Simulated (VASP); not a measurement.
# Cd3Pt in VASP: work function with PBE

Aim: the work function of Cd3Pt with PBE.

Everything below comes from runs of VASP 6.6.1. Logs are shortened: lines on timing, memory, paths and dates and some standing lists are left out, and cuts for length are marked.

## Step 1: The cell of the first run

The cell holds a slab with vacuum, 12 atoms: a = 4.152 Å, b = 4.152 Å, c = 25.789 Å, α = 90.00°, β = 90.00°, γ = 90.00°.

## Step 2: Work function, PBE (the (0 0 1) slab of Cd3Pt, cut from the database cell, not relaxed)

File INCAR:

```
PREC     = Accurate       # precision mode
ENCUT    = 520            # plane-wave cutoff, eV
EDIFF    = 1E-6           # SCF threshold, eV
ISMEAR   = 0              # smearing method
SIGMA    = 0.05           # smearing width, eV
LREAL    = F              # projectors in reciprocal space
LASPH    = T              # aspherical terms in the spheres
NELM     = 80             # most SCF steps
ALGO     = Normal         # electronic algorithm
ISIF     = 2              # what is computed and relaxed
LWAVE    = F              # write WAVECAR
LCHARG   = T              # write CHGCAR
LDIPOL   = T            
IDIPOL   = 3            
DIPOL    = 0.5 0.5 0.500
GGA      = PE             # functional
LELF     = T              # ELF
LVHAR    = T            
LVACPOTAV= T
```

File KPOINTS:

```
regular mesh
0
Gamma
  7 7 1
```

File POSCAR:

```
Cd3Pt
1.0
    4.1520045800      0.0000000000      0.0000000000
    0.0000000000      4.1520045800      0.0000000000
    0.0000000000      0.0000000000     25.7891977000
Cd Pt
9 3
Direct
    0.5000000000      0.0000000000      0.2908194387
    0.0000000000      0.5000000000      0.2908194387
    0.0000000000      0.0000000000      0.3744916632
    0.0000000000      0.5000000000      0.4581638877
    0.5000000000      0.0000000000      0.4581638877
    0.5000000000      0.5000000000      0.5418361123
    0.5000000000      0.0000000000      0.6255083368
    0.0000000000      0.5000000000      0.6255083368
    0.0000000000      0.0000000000      0.7091805613
    0.5000000000      0.5000000000      0.3744916632
    0.0000000000      0.0000000000      0.5418361123
    0.5000000000      0.5000000000      0.7091805613
```

Potentials or basis: VASP PAW PBE potentials, release 64 (Cd, Pt).

Command:

```bash
> cat potpaw_PBE.64/Cd/POTCAR potpaw_PBE.64/Pt/POTCAR > POTCAR
> mpirun -np 1 vasp_std > vasp.out
```

OUTCAR:

```text
PREC = Accurate
   ENCUT = 520
   EDIFF = 1E-6
   ISMEAR = 0
   LREAL = F
   LASPH = T
   NELM = 80
   ISIF = 2
   GGA = PE

 ion  position               nearest neighbor table
   1  0.500  0.000  0.291-   2 2.94   2 2.94   2 2.94   2 2.94  10 2.99  10 2.99   3 2.99   3 2.99

   2  0.000  0.500  0.291-   1 2.94   1 2.94   1 2.94   1 2.94   3 2.99  10 2.99  10 2.99   3 2.99

   3  0.000  0.000  0.374-  10 2.94  10 2.94  10 2.94  10 2.94   2 2.99   1 2.99   1 2.99   2 2.99
                             5 2.99   5 2.99   4 2.99   4 2.99
   4  0.000  0.500  0.458-   5 2.94   5 2.94   5 2.94   5 2.94   3 2.99  10 2.99  10 2.99   3 2.99
                             6 2.99   6 2.99  11 2.99  11 2.99
   5  0.500  0.000  0.458-   4 2.94   4 2.94   4 2.94   4 2.94  10 2.99   3 2.99  10 2.99   3 2.99
                             6 2.99   6 2.99  11 2.99  11 2.99
   6  0.500  0.500  0.542-  11 2.94  11 2.94  11 2.94  11 2.94   8 2.99   8 2.99   7 2.99   7 2.99
                             4 2.99   5 2.99   5 2.99   4 2.99
   7  0.500  0.000  0.626-   8 2.94   8 2.94   8 2.94   8 2.94  12 2.99  12 2.99   9 2.99   9 2.99
                             6 2.99  11 2.99  11 2.99   6 2.99
   8  0.000  0.500  0.626-   7 2.94   7 2.94   7 2.94   7 2.94   9 2.99  12 2.99  12 2.99   9 2.99
                             6 2.99  11 2.99   6 2.99  11 2.99
   9  0.000  0.000  0.709-  12 2.94  12 2.94  12 2.94  12 2.94   8 2.99   7 2.99   7 2.99   8 2.99

  10  0.500  0.500  0.374-   3 2.94   3 2.94   3 2.94   3 2.94   2 2.99   2 2.99   1 2.99   1 2.99
                             4 2.99   5 2.99   4 2.99   5 2.99
  11  0.000  0.000  0.542-   6 2.94   6 2.94   6 2.94   6 2.94   8 2.99   8 2.99   7 2.99   7 2.99
                             5 2.99   4 2.99   5 2.99   4 2.99
  12  0.500  0.500  0.709-   9 2.94   9 2.94   9 2.94   9 2.94   8 2.99   8 2.99   7 2.99   7 2.99

  LATTYP: Found a simple tetragonal cell.
 ALAT       =     4.1520045800
 C/A-ratio  =     6.2112642708

  Lattice vectors:

 A1 = (   4.1520045800,   0.0000000000,   0.0000000000)
 A2 = (   0.0000000000,   4.1520045800,   0.0000000000)
 A3 = (   0.0000000000,   0.0000000000,  25.7891977000)

Analysis of symmetry for initial positions (statically):
=====================================================================
 Subroutine PRICEL returns:
 Original cell was already a primitive cell.

 Routine SETGRP: Setting up the symmetry group for a
 simple tetragonal supercell.

 Subroutine GETGRP returns: Found  8 space group operations
 (whereof  8 operations were pure point group operations)
 out of a pool of 16 trial point group operations.

The static configuration has the point symmetry C_4v.

Analysis of symmetry for dynamics (positions and initial velocities):
=====================================================================
 Subroutine PRICEL returns:
 Original cell was already a primitive cell.

 Routine SETGRP: Setting up the symmetry group for a
 simple tetragonal supercell.

 Subroutine GETGRP returns: Found  8 space group operations
 (whereof  8 operations were pure point group operations)
 out of a pool of 16 trial point group operations.

The dynamic configuration has the point symmetry C_4v.

 Subroutine INISYM returns: Found  8 space group operations
 (whereof  8 operations are pure point group operations),
 and found     1 'primitive' translations

----------------------------------------------------------------------------------------

                                     Primitive cell

  volume of cell :     444.5836

  direct lattice vectors                    reciprocal lattice vectors
     4.152004580  0.000000000  0.000000000     0.240847519  0.000000000  0.000000000
     0.000000000  4.152004580  0.000000000     0.000000000  0.240847519  0.000000000
     0.000000000  0.000000000 25.789197700     0.000000000  0.000000000  0.038775925

  length of vectors
     4.152004580  4.152004580 25.789197700     0.240847519  0.240847519  0.038775925

  position of ions in fractional coordinates (direct lattice)
     0.500000000  0.000000000  0.290819439
     0.000000000  0.500000000  0.290819439
     0.000000000  0.000000000  0.374491663
     0.000000000  0.500000000  0.458163888
     0.500000000  0.000000000  0.458163888
     0.500000000  0.500000000  0.541836112
     0.500000000  0.000000000  0.625508337
     0.000000000  0.500000000  0.625508337
     0.000000000  0.000000000  0.709180561
     0.500000000  0.500000000  0.374491663
     0.000000000  0.000000000  0.541836112
     0.500000000  0.500000000  0.709180561

  ion indices of the primitive-cell ions
   primitive index   ion index
                 1           1
                 2           2
                 3           3
                 4           4
                 5           5
                 6           6
                 7           7
                 8           8
                 9           9
                10          10
                11          11
                12          12

----------------------------------------------------------------------------------------

 KPOINTS: regular mesh

Automatic generation of k-mesh.
 Grid dimensions read from file:
 generate k-points for:    7    7    1

 Generating k-lattice:

  Cartesian coordinates                     Fractional coordinates (reciprocal lattice)
     0.034406788  0.000000000  0.000000000     0.142857143  0.000000000  0.000000000
     0.000000000  0.034406788  0.000000000     0.000000000  0.142857143  0.000000000
     0.000000000  0.000000000  0.038775925     0.000000000  0.000000000  1.000000000

  Length of vectors
     0.034406788  0.034406788  0.038775925

  Shift w.r.t. Gamma in fractional coordinates (k-lattice)
     0.000000000  0.000000000  0.000000000

 Subroutine IBZKPT returns following result:
 ===========================================

 Found     10 irreducible k-points:

 Following reciprocal coordinates:
            Coordinates               Weight
  0.000000  0.000000  0.000000      1.000000
  0.142857  0.000000  0.000000      4.000000
  0.285714  0.000000  0.000000      4.000000
  0.428571  0.000000  0.000000      4.000000
  0.142857  0.142857  0.000000      4.000000
  0.285714  0.142857  0.000000      8.000000
  0.428571  0.142857  0.000000      8.000000
  0.285714  0.285714  0.000000      4.000000
  0.428571  0.285714  0.000000      8.000000
  0.428571  0.428571  0.000000      4.000000
   k-points           NKPTS =     10   k-points in BZ     NKDIM =     10   number of bands    NBANDS=     82
   number of dos      NEDOS =    301   number of ions     NIONS =     12
   total plane-waves  NPLWV = 196608
   dimension x,y,z NGX =    32 NGY =   32 NGZ =  192
   dimension x,y,z NGXF=    64 NGYF=   64 NGZF=  384
   ions per type =               9   3
   NGX,Y,Z   is equivalent  to a cutoff of  12.81, 12.81, 12.38 a.u.
   NGXF,Y,Z  is equivalent  to a cutoff of  25.63, 25.63, 24.75 a.u.
 SYSTEM =  unknown system
   PREC   = accura    normal or accurate (medium, high low for compatibility)
   ISTART =      0    job   : 0-new  1-cont  2-samecut
   ICHARG =      2    charge: 1-file 2-atom 10-const
   ISPIN  =      1    spin polarized calculation?
   LNONCOLLINEAR =      F non collinear calculations
   LSORBIT =      F    spin-orbit coupling
   LASPH  =      T    aspherical Exc in radial PAW
   ENCUT  =  520.0 eV  38.22 Ry    6.18 a.u.   7.72  7.72 47.95*2*pi/ulx,y,z
   NELM   =     80;   NELMIN=  2; NELMDL= -5     # of ELM steps
   EDIFF  = 0.1E-05   stopping-criterion for ELM
   LREAL  =      F    real-space projection
   EDIFFG = 0.1E-04   stopping-criterion for IOM
   NSW    =      0    number of steps for IOM
   IBRION =     -1    ionic relax: 0-MD 1-quasi-New 2-CG
   NFREE  =      0    steps in history (QN), initial steepest desc. (CG)
   ISIF   =      2    stress and relaxation
   ISYM   =      2    0-nonsym 1-usesym 2-fastsym
   POTIM  = 0.5000    time-step for ionic-motion
   TEBEG  =    0.0;   TEEND  =   0.0 temperature during run
   PSTRESS=    0.0 pullay stress
   NELECT =     138.0000    total number of electrons
   NUPDOWN=      -1.0000    fix difference up-down
   EMIN   =  10.00;   EMAX   =-10.00  energy-range for DOS
   EFERMI =   0.00;   METHOD = LEGACY
   ISMEAR =     0;   SIGMA  =   0.05  broadening in eV -4-tet -1-fermi 0-gaus
   EFERMI_NEDOS =   21; number of points for ismear=-14 and -15
   IALGO  =     38    algorithm
   IMIX   =      4    mixing-type and parameters
     AMIX     =   0.40;   BMIX     =  1.00
     AMIX_MAG =   1.60;   BMIX_MAG =  1.00
  volume/ion in A,a.u.               =      37.05       250.02
  Fermi-wavevector in a.u.,A,eV,Ry     =   1.108452  2.094670 16.716999  1.228665
  Thomas-Fermi vector in A             =   2.244979
   LORBIT       =      0    0 simple, 1 ext, 2 COOP (PROOUT), +10 PAW based schemes
   GGA     = PE    functional components
   LHFCALC =     F    Hartree Fock is set to
   AEXX    =    0.0000 exact exchange contribution
   IVDW    =     0    specifies the selected vdW correction
   LEPSILON=     F    determine dielectric tensor
   LRPA    =     F    only Hartree local field effects (RPA)
 non-spin polarized calculation
 Gauss-broadening in eV      SIGMA  =   0.05
  energy-cutoff  :      520.00
  volume of cell :      444.58
 maximum number of plane-waves:     12018
 NGX is ok and might be reduce to    32
   NGX = 15   NGY = 15   NGZ = 95

 dipolmoment           0.000000      0.000000     -0.291421 electrons x Angstroem

 number of electron     138.0000009 magnetization

 dipolmoment           0.000000      0.000000      0.040978 electrons x Angstroem

 Free energy of the ion-electron system (eV)
  ---------------------------------------------------
  ext. energy  EPLUGINS =         0.00000000
  ---------------------------------------------------
  free energy    TOTEN  =       -25.25869762 eV

  energy without entropy =      -25.25627770  energy(sigma->0) =      -25.25748766

 E-fermi :   0.2758     XC(G=0):  -6.7056

 val. band max:        0.2757764909   @ k =   0.2857   0.0000   0.0000
 cond. band min:       0.3727200206   @ k =   0.1429   0.0000   0.0000
 fundamental gap:      0.0969435296
 Fermi energy:         0.2758055558

 k-point     1 :       0.0000    0.0000    0.0000
  band No.  band energies     occupation
      1      -9.7260      2.00000
      2      -9.6589      2.00000
      3      -9.5915      2.00000
      4      -9.5894      2.00000
      5      -9.5081      2.00000
      6      -9.5081      2.00000
[... 73 lines left out ...]
     80       4.5003      0.00000
     81       4.7143      0.00000

 k-point     2 :       0.1429    0.0000    0.0000
  band No.  band energies     occupation
      1      -9.6570      2.00000
      2      -9.5899      2.00000
      3      -9.5388      2.00000
      4      -9.5361      2.00000
      5      -9.4690      2.00000
      6      -9.4561      2.00000
[... 73 lines left out ...]
     80       5.0708      0.00000
     81       5.1235      0.00000
[... 586 lines left out ...]
     80       3.7377      0.00000
     81       4.4442      0.00000

 k-point    10 :       0.4286    0.4286    0.0000
  band No.  band energies     occupation
      1      -9.5002      2.00000
      2      -9.4723      2.00000
      3      -9.4230      2.00000
      4      -9.3638      2.00000
      5      -9.3030      2.00000
      6      -9.2776      2.00000
[... 73 lines left out ...]
     80       3.0770      0.00000
     81       4.2125      0.00000
 [bands above 81 left out]

------------------------ aborting loop because EDIFF is reached ----------------------------------------

  FORCE on cell =-STRESS in cart. coord.  units (eV):
  Direction    XX          YY          ZZ          XY          YZ          ZX
  --------------------------------------------------------------------------------------
  -------------------------------------------------------------------------------------
  Total        1.7948013      1.7948013      1.1926351      0.0000000      0.0000000     -0.0000000
  in kB        6.4680518      6.4680518      4.2979830      0.0000000      0.0000000     -0.0000000
  external PRESSURE =       5.7446955 kB  Pullay stress =       0.0000000 kB

 VOLUME and BASIS-vectors are now :
 -----------------------------------------------------------------------------
  energy-cutoff  :      520.00
  volume of cell :      444.58
      direct lattice vectors                 reciprocal lattice vectors
     4.152004580  0.000000000  0.000000000     0.240847519  0.000000000  0.000000000
     0.000000000  4.152004580  0.000000000     0.000000000  0.240847519  0.000000000
     0.000000000  0.000000000 25.789197700     0.000000000  0.000000000  0.038775925

 POSITION                                       TOTAL-FORCE (eV/Angst)
 -----------------------------------------------------------------------------------
      2.07600      0.00000      7.50000        -0.000000     -0.000000     -0.209234
      0.00000      2.07600      7.50000        -0.000000      0.000000     -0.209234
      0.00000      0.00000      9.65784        -0.000000     -0.000000      0.066752
      0.00000      2.07600     11.81568        -0.000000     -0.000000      0.029630
      2.07600      0.00000     11.81568        -0.000000     -0.000000      0.029630
      2.07600      2.07600     13.97352        -0.000000      0.000000     -0.077323
      2.07600      0.00000     16.13136        -0.000000     -0.000000      0.209708
      0.00000      2.07600     16.13136        -0.000000     -0.000000      0.209708
      0.00000      0.00000     18.28920         0.000000     -0.000000      1.050913
      2.07600      2.07600      9.65784        -0.000000      0.000000      0.125046
      0.00000      0.00000     13.97352        -0.000000     -0.000000      0.150562
      2.07600      2.07600     18.28920        -0.000000     -0.000000     -1.376157
 -----------------------------------------------------------------------------------
    total drift:                                0.000000      0.000000     -0.000794

  FREE ENERGIE OF THE ION-ELECTRON SYSTEM (eV)
  ---------------------------------------------------
  free  energy   TOTEN  =       -25.2586976162 eV

  energy  without entropy=      -25.2562776977  energy(sigma->0) =      -25.25748766

 vacuum level on the upper side and lower side of the slab         4.853         4.422
```

Run time: 12 min. Hardware: 1 thread of Intel Xeon Platinum 8488C (Sapphire Rapids), shared host; peak memory 0.61 GiB.

What came out:

* Free energy: -25.2587 eV
* Largest force: 1.376 eV/Å
* Band gap on the k mesh: none (metal or under the smearing width)
* Work function of the upper face: 4.58 eV
* Work function of the lower face: 4.15 eV

Forces on the atoms (eV/Å):
```
Cd   0.000  0.000 -0.209
Cd   0.000  0.000 -0.209
Cd   0.000  0.000  0.067
Cd   0.000  0.000  0.030
Cd   0.000  0.000  0.030
Cd   0.000  0.000 -0.077
Cd   0.000  0.000  0.210
Cd   0.000  0.000  0.210
Cd   0.000  0.000  1.051
Pt   0.000  0.000  0.125
Pt   0.000  0.000  0.151
Pt   0.000  0.000 -1.376
```

Levels at points of the mesh, in eV from the Fermi level:
```csv
k point,band 66,band 67,band 68,band 69,band 70,band 71,band 72,band 73
"(0.00, 0.00, 0.00)",-0.95,-0.12,0.34,0.34,1.47,1.47,2.94,2.94
```
